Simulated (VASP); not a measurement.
# YSb (Fm-3m) in VASP: relaxation of volume and atoms at fixed shape with PBEsol

Aim: the relaxation of volume and atoms at fixed shape of YSb with PBEsol.

Program: VASP 6.6.1. These are calculated values, not measurements. Logs are shortened: lines on timing, memory, paths and dates and some standing lists are left out, and cuts for length are marked.

**1. The cell of the first run**

It takes space group Fm-3m (No. 225, cubic). Conventional cell: a = 6.190 Å, b = 6.190 Å, c = 6.190 Å, α = 90.00°, β = 90.00°, γ = 90.00°. Within 4.1 Å of Y (site symmetry m-3m) lie 6 Sb at 3.10 Å. Sb (site symmetry m-3m) has 6 Y at 3.10 Å within 4.1 Å.

**2. Relaxation of volume and atoms at fixed shape, PBEsol**

The input, INCAR:

```
ALGO     = Normal         # electronic algorithm
EDIFF    = 1E-7           # SCF threshold, eV
EDIFFG   = -0.03          # ionic threshold
ENCUT    = 500            # plane-wave cutoff, eV
GGA      = PS             # functional
GGA_COMPAT= False        
IBRION   = 2              # ionic algorithm
ISIF     = 8              # what is computed and relaxed
ISMEAR   = -1             # smearing method
LASPH    = True           # aspherical terms in the spheres
LCHARG   = False          # write CHGCAR
LREAL    = False          # projectors in reciprocal space
LWAVE    = False          # write WAVECAR
NELM     = 120            # most SCF steps
NELMIN   = 4            
NSW      = 50             # ionic steps
PREC     = Accurate       # precision mode
SIGMA    = 0.1            # smearing width, eV
```

The input, KPOINTS:

```
k-points
0
Gamma
  11 11 11
```

The input, POSCAR:

```
YSb
1.0
    4.3769910000      0.0000000000      0.0000000000
    2.1884955000      3.7905853981      0.0000000000
    2.1884955000      1.2635284660      3.5737981863
Y Sb
1 1
Direct
    0.5000000000      0.5000000000      0.5000000000
    0.0000000000      0.0000000000      0.0000000000
```

Potentials or basis: VASP PAW PBE potentials, release 64 (Y_sv, Sb).

Launch:

```console
$ cat potpaw_PBE.64/Y_sv/POTCAR potpaw_PBE.64/Sb/POTCAR > POTCAR
$ mpirun -np 1 vasp_std > vasp.out
```

OUTCAR:

```text
EDIFF = 1E-7
   EDIFFG = -0.03
   ENCUT = 500
   GGA = PS
   IBRION = 2
   ISIF = 8
   ISMEAR = -1
   LASPH = True
   LREAL = False
   NELM = 120
   NELMIN = 4
   NSW = 50
   PREC = Accurate

 ion  position               nearest neighbor table
   1  0.500  0.500  0.500-   2 3.10   2 3.10   2 3.10   2 3.10   2 3.10   2 3.10
   2  0.000  0.000  0.000-   1 3.10   1 3.10   1 3.10   1 3.10   1 3.10   1 3.10

  LATTYP: Found a face centered cubic cell.
 ALAT       =     6.1900000345

  Lattice vectors:

 A1 = (   4.3769910000,   0.0000000000,   0.0000000000)
 A2 = (   2.1884955000,   3.7905853981,   0.0000000000)
 A3 = (   2.1884955000,   1.2635284660,   3.5737981863)

Analysis of symmetry for initial positions (statically):
=====================================================================
 Subroutine PRICEL returns:
 Original cell was already a primitive cell.

 Routine SETGRP: Setting up the symmetry group for a
 face centered cubic supercell.

 Subroutine GETGRP returns: Found 48 space group operations
 (whereof 48 operations were pure point group operations)
 out of a pool of 48 trial point group operations.

The static configuration has the point symmetry O_h .

Analysis of symmetry for dynamics (positions and initial velocities):
=====================================================================
 Subroutine PRICEL returns:
 Original cell was already a primitive cell.

 Routine SETGRP: Setting up the symmetry group for a
 face centered cubic supercell.

 Subroutine GETGRP returns: Found 48 space group operations
 (whereof 48 operations were pure point group operations)
 out of a pool of 48 trial point group operations.

The dynamic configuration has the point symmetry O_h .

 Subroutine INISYM returns: Found 48 space group operations
 (whereof 48 operations are pure point group operations),
 and found     1 'primitive' translations

----------------------------------------------------------------------------------------

                                     Primitive cell

  volume of cell :      59.2942

  direct lattice vectors                    reciprocal lattice vectors
     4.376991000  0.000000000  0.000000000     0.228467456 -0.131905747 -0.093271448
     2.188495500  3.790585398  0.000000000     0.000000000  0.263811495 -0.093271448
     2.188495500  1.263528466  3.573798186     0.000000000  0.000000000  0.279814345

  length of vectors
     4.376991000  4.376991000  4.376991000     0.279814345  0.279814345  0.279814345

  position of ions in fractional coordinates (direct lattice)
     0.500000000  0.500000000  0.500000000
     0.000000000  0.000000000  0.000000000

  ion indices of the primitive-cell ions
   primitive index   ion index
                 1           1
                 2           2

----------------------------------------------------------------------------------------

 KPOINTS: k-points

Automatic generation of k-mesh.
 Grid dimensions read from file:
 generate k-points for:   11   11   11

 Generating k-lattice:

  Cartesian coordinates                     Fractional coordinates (reciprocal lattice)
     0.020769769 -0.011991432 -0.008479223     0.090909091  0.000000000 -0.000000000
     0.000000000  0.023982863 -0.008479223     0.000000000  0.090909091 -0.000000000
     0.000000000  0.000000000  0.025437668     0.000000000  0.000000000  0.090909091

  Length of vectors
     0.025437668  0.025437668  0.025437668

  Shift w.r.t. Gamma in fractional coordinates (k-lattice)
     0.000000000  0.000000000  0.000000000

 Subroutine IBZKPT returns following result:
 ===========================================

 Found     56 irreducible k-points:

 Following reciprocal coordinates:
            Coordinates               Weight
  0.000000  0.000000  0.000000      1.000000
  0.090909  0.000000  0.000000      8.000000
  0.181818  0.000000  0.000000      8.000000
  0.272727  0.000000  0.000000      8.000000
  0.363636  0.000000  0.000000      8.000000
  0.454545  0.000000  0.000000      8.000000
[... 16 lines left out ...]
 -0.272727  0.181818 -0.000000     24.000000
 -0.181818  0.181818  0.000000     12.000000
 [... further k-points ...]
   k-points           NKPTS =     56   k-points in BZ     NKDIM =     56   number of bands    NBANDS=     12
   number of dos      NEDOS =    301   number of ions     NIONS =      2
   total plane-waves  NPLWV =  32768
   dimension x,y,z NGX =    32 NGY =   32 NGZ =   32
   dimension x,y,z NGXF=    64 NGYF=   64 NGZF=   64
   ions per type =               1   1
   NGX,Y,Z   is equivalent  to a cutoff of  12.15, 12.15, 12.15 a.u.
   NGXF,Y,Z  is equivalent  to a cutoff of  24.31, 24.31, 24.31 a.u.
 SYSTEM =  unknown system
   PREC   = accura    normal or accurate (medium, high low for compatibility)
   ISTART =      0    job   : 0-new  1-cont  2-samecut
   ICHARG =      2    charge: 1-file 2-atom 10-const
   ISPIN  =      1    spin polarized calculation?
   LNONCOLLINEAR =      F non collinear calculations
   LSORBIT =      F    spin-orbit coupling
   LASPH  =      T    aspherical Exc in radial PAW
   ENCUT  =  500.0 eV  36.75 Ry    6.06 a.u.   7.98  7.98  7.98*2*pi/ulx,y,z
   NELM   =    120;   NELMIN=  4; NELMDL= -5     # of ELM steps
   EDIFF  = 0.1E-06   stopping-criterion for ELM
   LREAL  =      F    real-space projection
   EDIFFG = -.3E-01   stopping-criterion for IOM
   NSW    =     50    number of steps for IOM
   IBRION =      2    ionic relax: 0-MD 1-quasi-New 2-CG
   NFREE  =      1    steps in history (QN), initial steepest desc. (CG)
   ISIF   =      8    stress and relaxation
   ISYM   =      2    0-nonsym 1-usesym 2-fastsym
   POTIM  = 0.5000    time-step for ionic-motion
   TEBEG  =    0.0;   TEEND  =   0.0 temperature during run
   PSTRESS=    0.0 pullay stress
   NELECT =      16.0000    total number of electrons
   NUPDOWN=      -1.0000    fix difference up-down
   EMIN   =  10.00;   EMAX   =-10.00  energy-range for DOS
   EFERMI =   0.00;   METHOD = LEGACY
   ISMEAR =    -1;   SIGMA  =   0.10  broadening in eV -4-tet -1-fermi 0-gaus
   EFERMI_NEDOS =   21; number of points for ismear=-14 and -15
   IALGO  =     38    algorithm
   IMIX   =      4    mixing-type and parameters
     AMIX     =   0.40;   BMIX     =  1.00
     AMIX_MAG =   1.60;   BMIX_MAG =  1.00
  volume/ion in A,a.u.               =      29.65       200.07
  Fermi-wavevector in a.u.,A,eV,Ry     =   1.057899  1.999139 15.226962  1.119150
  Thomas-Fermi vector in A             =   2.193189
   LORBIT       =      0    0 simple, 1 ext, 2 COOP (PROOUT), +10 PAW based schemes
   GGA     = PS    functional components
   LHFCALC =     F    Hartree Fock is set to
   AEXX    =    0.0000 exact exchange contribution
   IVDW    =     0    specifies the selected vdW correction
   LEPSILON=     F    determine dielectric tensor
   LRPA    =     F    only Hartree local field effects (RPA)
 conjugate gradient relaxation of ions
 non-spin polarized calculation
  energy-cutoff  :      500.00
  volume of cell :       59.29
 maximum number of plane-waves:      1520
   NGX = 15   NGY = 15   NGZ = 15

--------------------------------------- Ionic step        1  -------------------------------------------

 number of electron      15.9999999 magnetization

 Free energy of the ion-electron system (eV)
  ---------------------------------------------------
  ext. energy  EPLUGINS =         0.00000000
  ---------------------------------------------------
  free energy    TOTEN  =       -13.77045066 eV

  energy without entropy =      -13.76033362  energy(sigma->0) =      -13.76539214

------------------------ aborting loop because EDIFF is reached ----------------------------------------

  FORCE on cell =-STRESS in cart. coord.  units (eV):
  Direction    XX          YY          ZZ          XY          YZ          ZX
  --------------------------------------------------------------------------------------
  -------------------------------------------------------------------------------------
  Total       -0.7806422     -0.7806422     -0.7806422      0.0000000      0.0000000      0.0000000
  in kB      -21.0935967    -21.0935967    -21.0935967      0.0000000      0.0000000      0.0000000
  external PRESSURE =     -21.0935967 kB  Pullay stress =       0.0000000 kB
[... 21 lines left out ...]
  energy  without entropy=      -13.7603336221  energy(sigma->0) =      -13.76539214

--------------------------------------- Ionic step        2  -------------------------------------------

 number of electron      16.0000001 magnetization

 E-fermi :   5.4391     XC(G=0): -10.0353

 val. band max:        5.4278586780   @ k =  -0.4545   0.4545  -0.0000
 cond. band min:       5.4998504067   @ k =   0.4545   0.3636   0.0000
 fundamental gap:      0.0719917288
 Fermi energy:         5.4391358501

 k-point     1 :       0.0000    0.0000    0.0000
  band No.  band energies     occupation
      1     -37.1299      2.00000
      2     -17.1335      2.00000
      3     -17.1335      2.00000
      4     -17.1335      2.00000
      5      -4.6285      2.00000
      6       6.3011      0.00036
      7       6.3011      0.00036
      8       6.3011      0.00036
      9       6.5112      0.00004
     10       6.5112      0.00004
     11       6.5112      0.00004
     12       7.2153      0.00000
[... 378 lines left out ...]
  energy  without entropy=      -13.7681801518  energy(sigma->0) =      -13.77326558

--------------------------------------- Ionic step        3  -------------------------------------------

 number of electron      16.0000000 magnetization

 Free energy of the ion-electron system (eV)
  ---------------------------------------------------
  ext. energy  EPLUGINS =         0.00000000
  ---------------------------------------------------
  free energy    TOTEN  =       -13.78419553 eV

  energy without entropy =      -13.77404390  energy(sigma->0) =      -13.77911972

 E-fermi :   5.2677     XC(G=0):  -9.9395

 val. band max:        5.2634243935   @ k =  -0.4545   0.4545  -0.0000
 cond. band min:       5.2686408044   @ k =   0.2727   0.2727   0.0000
 fundamental gap:      0.0052164109
 Fermi energy:         5.2676688039

 k-point     1 :       0.0000    0.0000    0.0000
  band No.  band energies     occupation
      1     -37.3945      2.00000
      2     -17.3892      2.00000
      3     -17.3892      2.00000
      4     -17.3892      2.00000
      5      -4.7224      2.00000
      6       6.0774      0.00061
      7       6.0774      0.00061
      8       6.0774      0.00061
      9       6.3347      0.00005
     10       6.3347      0.00005
     11       6.3347      0.00005
     12       7.0053      0.00000
[... 374 lines left out ...]
  FREE ENERGIE OF THE ION-ELECTRON SYSTEM (eV)
  ---------------------------------------------------
  free  energy   TOTEN  =       -13.7841955330 eV

  energy  without entropy=      -13.7740438978  energy(sigma->0) =      -13.77911972

 reached required accuracy - stopping structural energy minimisation
```

Run time: 71 s. Hardware: 1 thread of Intel Xeon 8481C, shared host; peak memory 0.23 GiB.

Results:

```
Free energy                           : -13.7842 eV
Relaxed volume                        : 28.63 Å³/atom
Relaxed cell                          : a = 4.327 Å, b = 4.327 Å, c = 4.327 Å, α = 60.00°, β = 60.00°, γ = 60.00°
Space group after relaxing (to 0.1 Å) : Fm-3m (No. 225)
Energy gained by relaxing             : 6.9 meV/atom
Ionic steps                           : 3
Pressure after relaxing               : 0.0 GPa
Band gap on the k mesh                : zero (bands 8 and 9 overlap by 1.33 eV)
```

The path:
```tsv
step	energy change (eV)	largest force (eV/Å)	pressure (GPa)	volume (Å³)
1	0.0000	0.0000	-2.11	59.29
2	-0.0079	0.0000	1.51	56.01
3	-0.0137	0.0000	0.01	57.27
```

Final structure:
```
Y Sb
1.0
     4.32660    0.00000    0.00000
     2.16330    3.74695    0.00000
     2.16330    1.24898    3.53265
Y Sb
1 1
Direct
  0.50000 0.50000 0.50000
  0.00000 0.00000 0.00000
```

Levels at points of the mesh, in eV from the Fermi level:
```
           k point  band 4  band 5  band 6  band 7  band 8  band 9  band 10  band 11  band 12
(0.00, 0.00, 0.00)  -22.66   -9.99    0.81    0.81    0.81    1.07     1.07     1.07     1.74
```

Caveat: the PAW data sets were made with another functional, which shifts forces and pressure a little; spin-orbit coupling is left out, which moves the levels of the heavy elements.
